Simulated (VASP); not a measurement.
# Mo3WSe8 (P-6m2) in VASP: relaxation of cell and atoms with PBE

Aim: the relaxation of cell and atoms of Mo3WSe8 with PBE.

All numbers are computed with VASP 6.6.1; they aren't measurements. Logs are shortened: lines on timing, memory, paths and dates and some standing lists are left out, and cuts for length are marked.

## 1. The cell of the first run

It takes space group P-6m2 (No. 187, hexagonal). Conventional cell: a = 3.321 Å, b = 3.321 Å, c = 29.168 Å, α = 90.00°, β = 90.00°, γ = 120.00°. Within 3.4 Å of Mo (site symmetry -6m2) lie 6 Se at 2.54 Å and 6 Mo at 3.32 Å. Within 3.4 Å of Mo (site symmetry 3m) lie 6 Se at 2.54 Å and 6 Mo at 3.32 Å. W (site symmetry -6m2) has 6 Se at 2.55 Å and 6 W at 3.32 Å within 3.4 Å. Within 3.4 Å of Se (site symmetry 3m) lie 3 W at 2.55 Å and 7 Se at 3.32 to 3.36 Å. Within 3.4 Å of Se (site symmetry 3m) lie 3 Mo at 2.54 Å and 7 Se at 3.32 to 3.34 Å. Se (site symmetry 3m) has 3 Mo at 2.54 Å and 7 Se at 3.32 to 3.34 Å within 3.4 Å. Within 3.4 Å of Se (site symmetry 3m) lie 3 Mo at 2.54 Å and 7 Se at 3.32 to 3.34 Å.

## 2. Relaxation of cell and atoms, PBE

File INCAR:

```
SYSTEM = Mo3WSe8
ALGO = Normal
EDIFF = 1E-7
EDIFFG = -0.01
ENCUT = 500
GGA = PE
GGA_COMPAT = .False.
IBRION = 2
ISIF = 3
ISMEAR = 0
LASPH = .True.
LCHARG = .False.
LREAL = .False.
LWAVE = .False.
NELM = 120
NELMIN = 4
NSW = 100
PREC = Accurate
SIGMA = 0.02
```

File KPOINTS:

```
k-points
0
Gamma
  12 12 1
  0 0 0
```

File POSCAR:

```
Mo3WSe8
1.0
    3.3205894320      0.0000000000      0.0000000000
   -1.6602947160      2.8757148037      0.0000000000
    0.0000000000      0.0000000000     29.1682610790
Mo W Se
3 1 8
Direct
    0.6666666667      0.3333333333      0.5000000000
    0.3333333333      0.6666666667      0.7496373803
    0.3333333333      0.6666666667      0.2503626197
    0.6666666667      0.3333333333      0.0000000000
    0.3333333333      0.6666666667      0.0575712755
    0.3333333333      0.6666666667      0.5572454200
    0.6666666667      0.3333333333      0.8068806056
    0.6666666667      0.3333333333      0.3076103259
    0.3333333333      0.6666666667      0.9424287245
    0.3333333333      0.6666666667      0.4427545800
    0.6666666667      0.3333333333      0.6923896741
    0.6666666667      0.3333333333      0.1931193944
```

Potentials or basis: VASP PAW PBE potentials, release 64 (Mo_sv, W_sv, Se).

The run is started by

```bash
$ cat potpaw_PBE.64/Mo_sv/POTCAR potpaw_PBE.64/W_sv/POTCAR potpaw_PBE.64/Se/POTCAR > POTCAR
$ mpirun -np 1 vasp_std > vasp.out
```

OUTCAR:

```text
SYSTEM = Mo3WSe8
   EDIFF = 1E-7
   EDIFFG = -0.01
   ENCUT = 500
   GGA = PE
   IBRION = 2
   ISIF = 3
   ISMEAR = 0
   LASPH = .True.
   LREAL = .False.
   NELM = 120
   NELMIN = 4
   NSW = 100
   PREC = Accurate

 ion  position               nearest neighbor table
   1  0.667  0.333  0.500-   6 2.54  10 2.54   6 2.54  10 2.54   6 2.54  10 2.54
   2  0.333  0.667  0.750-   7 2.54   7 2.54   7 2.54  11 2.54  11 2.54  11 2.54
   3  0.333  0.667  0.250-  12 2.54  12 2.54  12 2.54   8 2.54   8 2.54   8 2.54
   4  0.667  0.333  0.000-   5 2.55   9 2.55   5 2.55   9 2.55   5 2.55   9 2.55
   5  0.333  0.667  0.058-   4 2.55   4 2.55   4 2.55
   6  0.333  0.667  0.557-   1 2.54   1 2.54   1 2.54
   7  0.667  0.333  0.807-   2 2.54   2 2.54   2 2.54
   8  0.667  0.333  0.308-   3 2.54   3 2.54   3 2.54
   9  0.333  0.667  0.942-   4 2.55   4 2.55   4 2.55
  10  0.333  0.667  0.443-   1 2.54   1 2.54   1 2.54
  11  0.667  0.333  0.692-   2 2.54   2 2.54   2 2.54
  12  0.667  0.333  0.193-   3 2.54   3 2.54   3 2.54

  LATTYP: Found a hexagonal cell.
 ALAT       =     3.3205894320
 C/A-ratio  =     8.7840612868

  Lattice vectors:

 A1 = (   3.3205894320,   0.0000000000,   0.0000000000)
 A2 = (  -1.6602947160,   2.8757148037,   0.0000000000)
 A3 = (   0.0000000000,   0.0000000000,  29.1682610790)

Analysis of symmetry for initial positions (statically):
=====================================================================
 Subroutine PRICEL returns:
 Original cell was already a primitive cell.

 Routine SETGRP: Setting up the symmetry group for a
 hexagonal supercell.

 Subroutine GETGRP returns: Found 12 space group operations
 (whereof 12 operations were pure point group operations)
 out of a pool of 24 trial point group operations.

The static configuration has the point symmetry D_3h.

Analysis of symmetry for dynamics (positions and initial velocities):
=====================================================================
 Subroutine PRICEL returns:
 Original cell was already a primitive cell.

 Routine SETGRP: Setting up the symmetry group for a
 hexagonal supercell.

 Subroutine GETGRP returns: Found 12 space group operations
 (whereof 12 operations were pure point group operations)
 out of a pool of 24 trial point group operations.

The dynamic configuration has the point symmetry D_3h.

 Subroutine INISYM returns: Found 12 space group operations
 (whereof 12 operations are pure point group operations),
 and found     1 'primitive' translations

----------------------------------------------------------------------------------------

                                     Primitive cell

  volume of cell :     278.5297

  direct lattice vectors                    reciprocal lattice vectors
     3.320589432  0.000000000  0.000000000     0.301151353  0.173869815  0.000000000
    -1.660294716  2.875714804  0.000000000     0.000000000  0.347739629  0.000000000
     0.000000000  0.000000000 29.168261079     0.000000000  0.000000000  0.034283840

  length of vectors
     3.320589432  3.320589432 29.168261079     0.347739629  0.347739629  0.034283840

  position of ions in fractional coordinates (direct lattice)
     0.666666667  0.333333333  0.500000000
     0.333333333  0.666666667  0.749637380
     0.333333333  0.666666667  0.250362620
     0.666666667  0.333333333  0.000000000
     0.333333333  0.666666667  0.057571276
     0.333333333  0.666666667  0.557245420
     0.666666667  0.333333333  0.806880606
     0.666666667  0.333333333  0.307610326
     0.333333333  0.666666667  0.942428724
     0.333333333  0.666666667  0.442754580
     0.666666667  0.333333333  0.692389674
     0.666666667  0.333333333  0.193119394

  ion indices of the primitive-cell ions
   primitive index   ion index
                 1           1
                 2           2
                 3           3
                 4           4
                 5           5
                 6           6
                 7           7
                 8           8
                 9           9
                10          10
                11          11
                12          12

----------------------------------------------------------------------------------------

 KPOINTS: k-points

Automatic generation of k-mesh.
 Grid dimensions read from file:
 generate k-points for:   12   12    1

 Generating k-lattice:

  Cartesian coordinates                     Fractional coordinates (reciprocal lattice)
     0.025095946  0.014489151  0.000000000     0.083333333  0.000000000  0.000000000
     0.000000000  0.028978302  0.000000000     0.000000000  0.083333333  0.000000000
     0.000000000  0.000000000  0.034283840     0.000000000  0.000000000  1.000000000

  Length of vectors
     0.028978302  0.028978302  0.034283840

  Shift w.r.t. Gamma in fractional coordinates (k-lattice)
     0.000000000  0.000000000  0.000000000

 Subroutine IBZKPT returns following result:
 ===========================================

 Found     19 irreducible k-points:

 Following reciprocal coordinates:
            Coordinates               Weight
  0.000000  0.000000  0.000000      1.000000
  0.083333  0.000000  0.000000      6.000000
  0.166667  0.000000  0.000000      6.000000
  0.250000  0.000000  0.000000      6.000000
  0.333333  0.000000  0.000000      6.000000
  0.416667  0.000000  0.000000      6.000000
[... 11 lines left out ...]
  0.333333  0.250000  0.000000     12.000000
  0.333333  0.333333  0.000000      2.000000
   k-points           NKPTS =     19   k-points in BZ     NKDIM =     19   number of bands    NBANDS=     62
   number of dos      NEDOS =    301   number of ions     NIONS =     12
   total plane-waves  NPLWV = 124416
   dimension x,y,z NGX =    24 NGY =   24 NGZ =  216
   dimension x,y,z NGXF=    48 NGYF=   48 NGZF=  432
   ions per type =               3   1   8
   NGX,Y,Z   is equivalent  to a cutoff of  12.02, 12.02, 12.31 a.u.
   NGXF,Y,Z  is equivalent  to a cutoff of  24.03, 24.03, 24.62 a.u.
 SYSTEM =  Mo3WSe8
   PREC   = accura    normal or accurate (medium, high low for compatibility)
   ISTART =      0    job   : 0-new  1-cont  2-samecut
   ICHARG =      2    charge: 1-file 2-atom 10-const
   ISPIN  =      1    spin polarized calculation?
   LNONCOLLINEAR =      F non collinear calculations
   LSORBIT =      F    spin-orbit coupling
   LASPH  =      T    aspherical Exc in radial PAW
   ENCUT  =  500.0 eV  36.75 Ry    6.06 a.u.   6.05  6.05 53.18*2*pi/ulx,y,z
   NELM   =    120;   NELMIN=  4; NELMDL= -5     # of ELM steps
   EDIFF  = 0.1E-06   stopping-criterion for ELM
   LREAL  =      F    real-space projection
   EDIFFG = -.1E-01   stopping-criterion for IOM
   NSW    =    100    number of steps for IOM
   IBRION =      2    ionic relax: 0-MD 1-quasi-New 2-CG
   NFREE  =      1    steps in history (QN), initial steepest desc. (CG)
   ISIF   =      3    stress and relaxation
   ISYM   =      2    0-nonsym 1-usesym 2-fastsym
   POTIM  = 0.5000    time-step for ionic-motion
   TEBEG  =    0.0;   TEEND  =   0.0 temperature during run
   PSTRESS=    0.0 pullay stress
   NELECT =     104.0000    total number of electrons
   NUPDOWN=      -1.0000    fix difference up-down
   EMIN   =  10.00;   EMAX   =-10.00  energy-range for DOS
   EFERMI =   0.00;   METHOD = LEGACY
   ISMEAR =     0;   SIGMA  =   0.02  broadening in eV -4-tet -1-fermi 0-gaus
   EFERMI_NEDOS =   21; number of points for ismear=-14 and -15
   IALGO  =     38    algorithm
   IMIX   =      4    mixing-type and parameters
     AMIX     =   0.40;   BMIX     =  1.00
     AMIX_MAG =   1.60;   BMIX_MAG =  1.00
  volume/ion in A,a.u.               =      23.21       156.63
  Fermi-wavevector in a.u.,A,eV,Ry     =   1.178860  2.227722 18.908153  1.389710
  Thomas-Fermi vector in A             =   2.315181
   LORBIT       =      0    0 simple, 1 ext, 2 COOP (PROOUT), +10 PAW based schemes
   GGA     = PE    functional components
   LHFCALC =     F    Hartree Fock is set to
   AEXX    =    0.0000 exact exchange contribution
   IVDW    =     0    specifies the selected vdW correction
   LEPSILON=     F    determine dielectric tensor
   LRPA    =     F    only Hartree local field effects (RPA)
 conjugate gradient relaxation of ions
 non-spin polarized calculation
 Gauss-broadening in eV      SIGMA  =   0.02
  energy-cutoff  :      500.00
  volume of cell :      278.53
 maximum number of plane-waves:      7146
   NGX = 13   NGY = 13   NGZ =107

--------------------------------------- Ionic step        1  -------------------------------------------

 number of electron     104.0000003 magnetization

 Free energy of the ion-electron system (eV)
  ---------------------------------------------------
  ext. energy  EPLUGINS =         0.00000000
  ---------------------------------------------------
  free energy    TOTEN  =       -81.59933880 eV

  energy without entropy =      -81.59933880  energy(sigma->0) =      -81.59933880

------------------------ aborting loop because EDIFF is reached ----------------------------------------

  FORCE on cell =-STRESS in cart. coord.  units (eV):
  Direction    XX          YY          ZZ          XY          YZ          ZX
  --------------------------------------------------------------------------------------
  -------------------------------------------------------------------------------------
  Total        0.3218768      0.3218768      0.4219862      0.0000000      0.0000000      0.0000000
  in kB        1.8515212      1.8515212      2.4273774      0.0000000      0.0000000      0.0000000
  external PRESSURE =       2.0434733 kB  Pullay stress =       0.0000000 kB
[... 119 lines left out ...]
  FREE ENERGIE OF THE ION-ELECTRON SYSTEM (eV)
  ---------------------------------------------------
  free  energy   TOTEN  =       -81.5996317258 eV

  energy  without entropy=      -81.5996317258  energy(sigma->0) =      -81.59963173

[... ionic steps 4 to 23 ...]

--------------------------------------- Ionic step       24  -------------------------------------------

 number of electron     103.9999999 magnetization

------------------------ aborting loop because EDIFF is reached ----------------------------------------

  FORCE on cell =-STRESS in cart. coord.  units (eV):
  Direction    XX          YY          ZZ          XY          YZ          ZX
  --------------------------------------------------------------------------------------
  -------------------------------------------------------------------------------------
  Total        0.0537349      0.0537349      0.0688828      0.0000000      0.0000000     -0.0000000
  in kB        0.2996527      0.2996527      0.3841250      0.0000000      0.0000000     -0.0000000
  external PRESSURE =       0.3278101 kB  Pullay stress =       0.0000000 kB
[... 77 lines left out ...]
  energy  without entropy=      -81.6022393946  energy(sigma->0) =      -81.60223939

--------------------------------------- Ionic step       26  -------------------------------------------

 number of electron     103.9999999 magnetization

 Free energy of the ion-electron system (eV)
  ---------------------------------------------------
  ext. energy  EPLUGINS =         0.00000000
  ---------------------------------------------------
  free energy    TOTEN  =       -81.60225435 eV

  energy without entropy =      -81.60225435  energy(sigma->0) =      -81.60225435

 E-fermi :   4.5432     XC(G=0):  -9.5552

 val. band max:        4.4358571352   @ k =   0.3333   0.3333   0.0000
 cond. band min:       5.6554726523   @ k =   0.3333   0.3333   0.0000
 fundamental gap:      1.2196155172
 Fermi energy:         4.5431944717

 k-point     1 :       0.0000    0.0000    0.0000
  band No.  band energies     occupation
      1     -69.6519      2.00000
      2     -56.6323      2.00000
      3     -56.6323      2.00000
      4     -56.6319      2.00000
      5     -33.8687      2.00000
      6     -33.7677      2.00000
[... 1263 lines left out ...]
  FREE ENERGIE OF THE ION-ELECTRON SYSTEM (eV)
  ---------------------------------------------------
  free  energy   TOTEN  =       -81.6022543492 eV

  energy  without entropy=      -81.6022543492  energy(sigma->0) =      -81.60225435

 reached required accuracy - stopping structural energy minimisation
```

Run time: 2.1 h. Hardware: 1 thread of Intel Xeon 6975P-C (Granite Rapids), shared host; peak memory 0.53 GiB.

Results:

```yaml
Free_energy: -81.6023 eV
Relaxed_volume: 23.95 Å³/atom
Relaxed_cell: a = 3.322 Å, b = 3.322 Å, c = 30.062 Å, α = 90.00°, β = 90.00°, γ = 120.00°
Space_group_after_relaxing_to_0.1_Å: P-6m2 (No. 187)
Energy_gained_by_relaxing: 0.2 meV/atom
Ionic_steps: 26
Pressure_after_relaxing: 0.0 GPa
Largest_force_after_relaxing: 0.009 eV/Å
Band_gap_on_the_k_mesh: 1.22 eV
```

Forces on the atoms (eV/Å):
```
Mo   0.000  0.000  0.000
Mo   0.000  0.000  0.008
Mo   0.000  0.000 -0.008
W    0.000  0.000  0.000
Se   0.000  0.000 -0.006
Se   0.000  0.000  0.004
Se   0.000  0.000  0.001
Se   0.000  0.000  0.009
Se   0.000  0.000  0.006
Se   0.000  0.000 -0.004
Se   0.000  0.000 -0.009
Se   0.000  0.000 -0.001
```

The path:
```
step  energy change (eV)  largest force (eV/Å)  pressure (GPa)  volume (Å³)
   1              0.0000                0.0244            0.20       278.53
   2              0.0007                0.0701           -0.33       279.72
   3             -0.0003                0.0135            0.02       278.95
   4             -0.0003                0.0141            0.01       278.96
   5             -0.0003                0.0105            0.01       279.07
   6             -0.0004                0.0077           -0.01       279.32
   7             -0.0004                0.0080           -0.01       279.37
   8             -0.0005                0.0088            0.00       279.51
   9             -0.0007                0.0103            0.00       279.79
  10             -0.0010                0.0130            0.00       280.35
  11             -0.0015                0.0214            0.00       281.46
  12             -0.0023                0.0461            0.03       283.69
  13             -0.0021                0.0965            0.11       288.14
  14             -0.0024                0.0706            0.07       285.84
  15             -0.0025                0.0626            0.06       286.01
  16             -0.0027                0.0387            0.01       286.55
  17             -0.0028                0.0454           -0.08       287.61
  18             -0.0028                0.0431           -0.06       287.30
  19             -0.0028                0.0421           -0.04       287.17
  20             -0.0028                0.0426           -0.05       287.22
  21             -0.0028                0.0429           -0.05       287.26
  22             -0.0028                0.0341           -0.03       287.27
  23             -0.0029                0.0246           -0.01       287.29
  24             -0.0029                0.0163            0.03       287.31
  25             -0.0029                0.0147            0.02       287.30
  26             -0.0029                0.0092            0.01       287.35
```

Final structure:
```cif
data_structure
_symmetry_space_group_name_H-M 'P 1'
_symmetry_Int_Tables_number 1
_cell_length_a 3.3222
_cell_length_b 3.3222
_cell_length_c 30.0619
_cell_angle_alpha 90.000
_cell_angle_beta 90.000
_cell_angle_gamma 120.000
_cell_volume 287.35
loop_
_atom_site_label
_atom_site_type_symbol
_atom_site_fract_x
_atom_site_fract_y
_atom_site_fract_z
_atom_site_occupancy
Mo1 Mo 0.66667 0.33333 0.50000 1
Mo2 Mo 0.33333 0.66667 0.74961 1
Mo3 Mo 0.33333 0.66667 0.25039 1
W1 W 0.66667 0.33333 0.00000 1
Se1 Se 0.33333 0.66667 0.05591 1
Se2 Se 0.33333 0.66667 0.55556 1
Se3 Se 0.66667 0.33333 0.80518 1
Se4 Se 0.66667 0.33333 0.30593 1
Se5 Se 0.33333 0.66667 0.94409 1
Se6 Se 0.33333 0.66667 0.44444 1
Se7 Se 0.66667 0.33333 0.69407 1
Se8 Se 0.66667 0.33333 0.19482 1
```

Levels at points of the mesh, in eV from the valence-band top:
| k point | band 48 | band 49 | band 50 | band 51 | band 52 | band 53 | band 54 | band 55 | band 56 | band 57 |
| --- | --- | --- | --- | --- | --- | --- | --- | --- | --- | --- |
| (0.00, 0.00, 0.00) | -1.23 | -0.67 | -0.39 | -0.33 | -0.16 | 2.59 | 2.59 | 2.60 | 2.60 | 2.60 |
| (0.50, 0.00, 0.00) | -0.92 | -0.92 | -0.91 | -0.90 | -0.89 | 1.63 | 1.64 | 1.64 | 2.02 | 2.05 |

Caveat: spin-orbit coupling is left out, which moves the levels of the heavy elements; this functional lacks dispersion, which binds layers or chains, so the pressure and a relaxed spacing across them are unreliable.
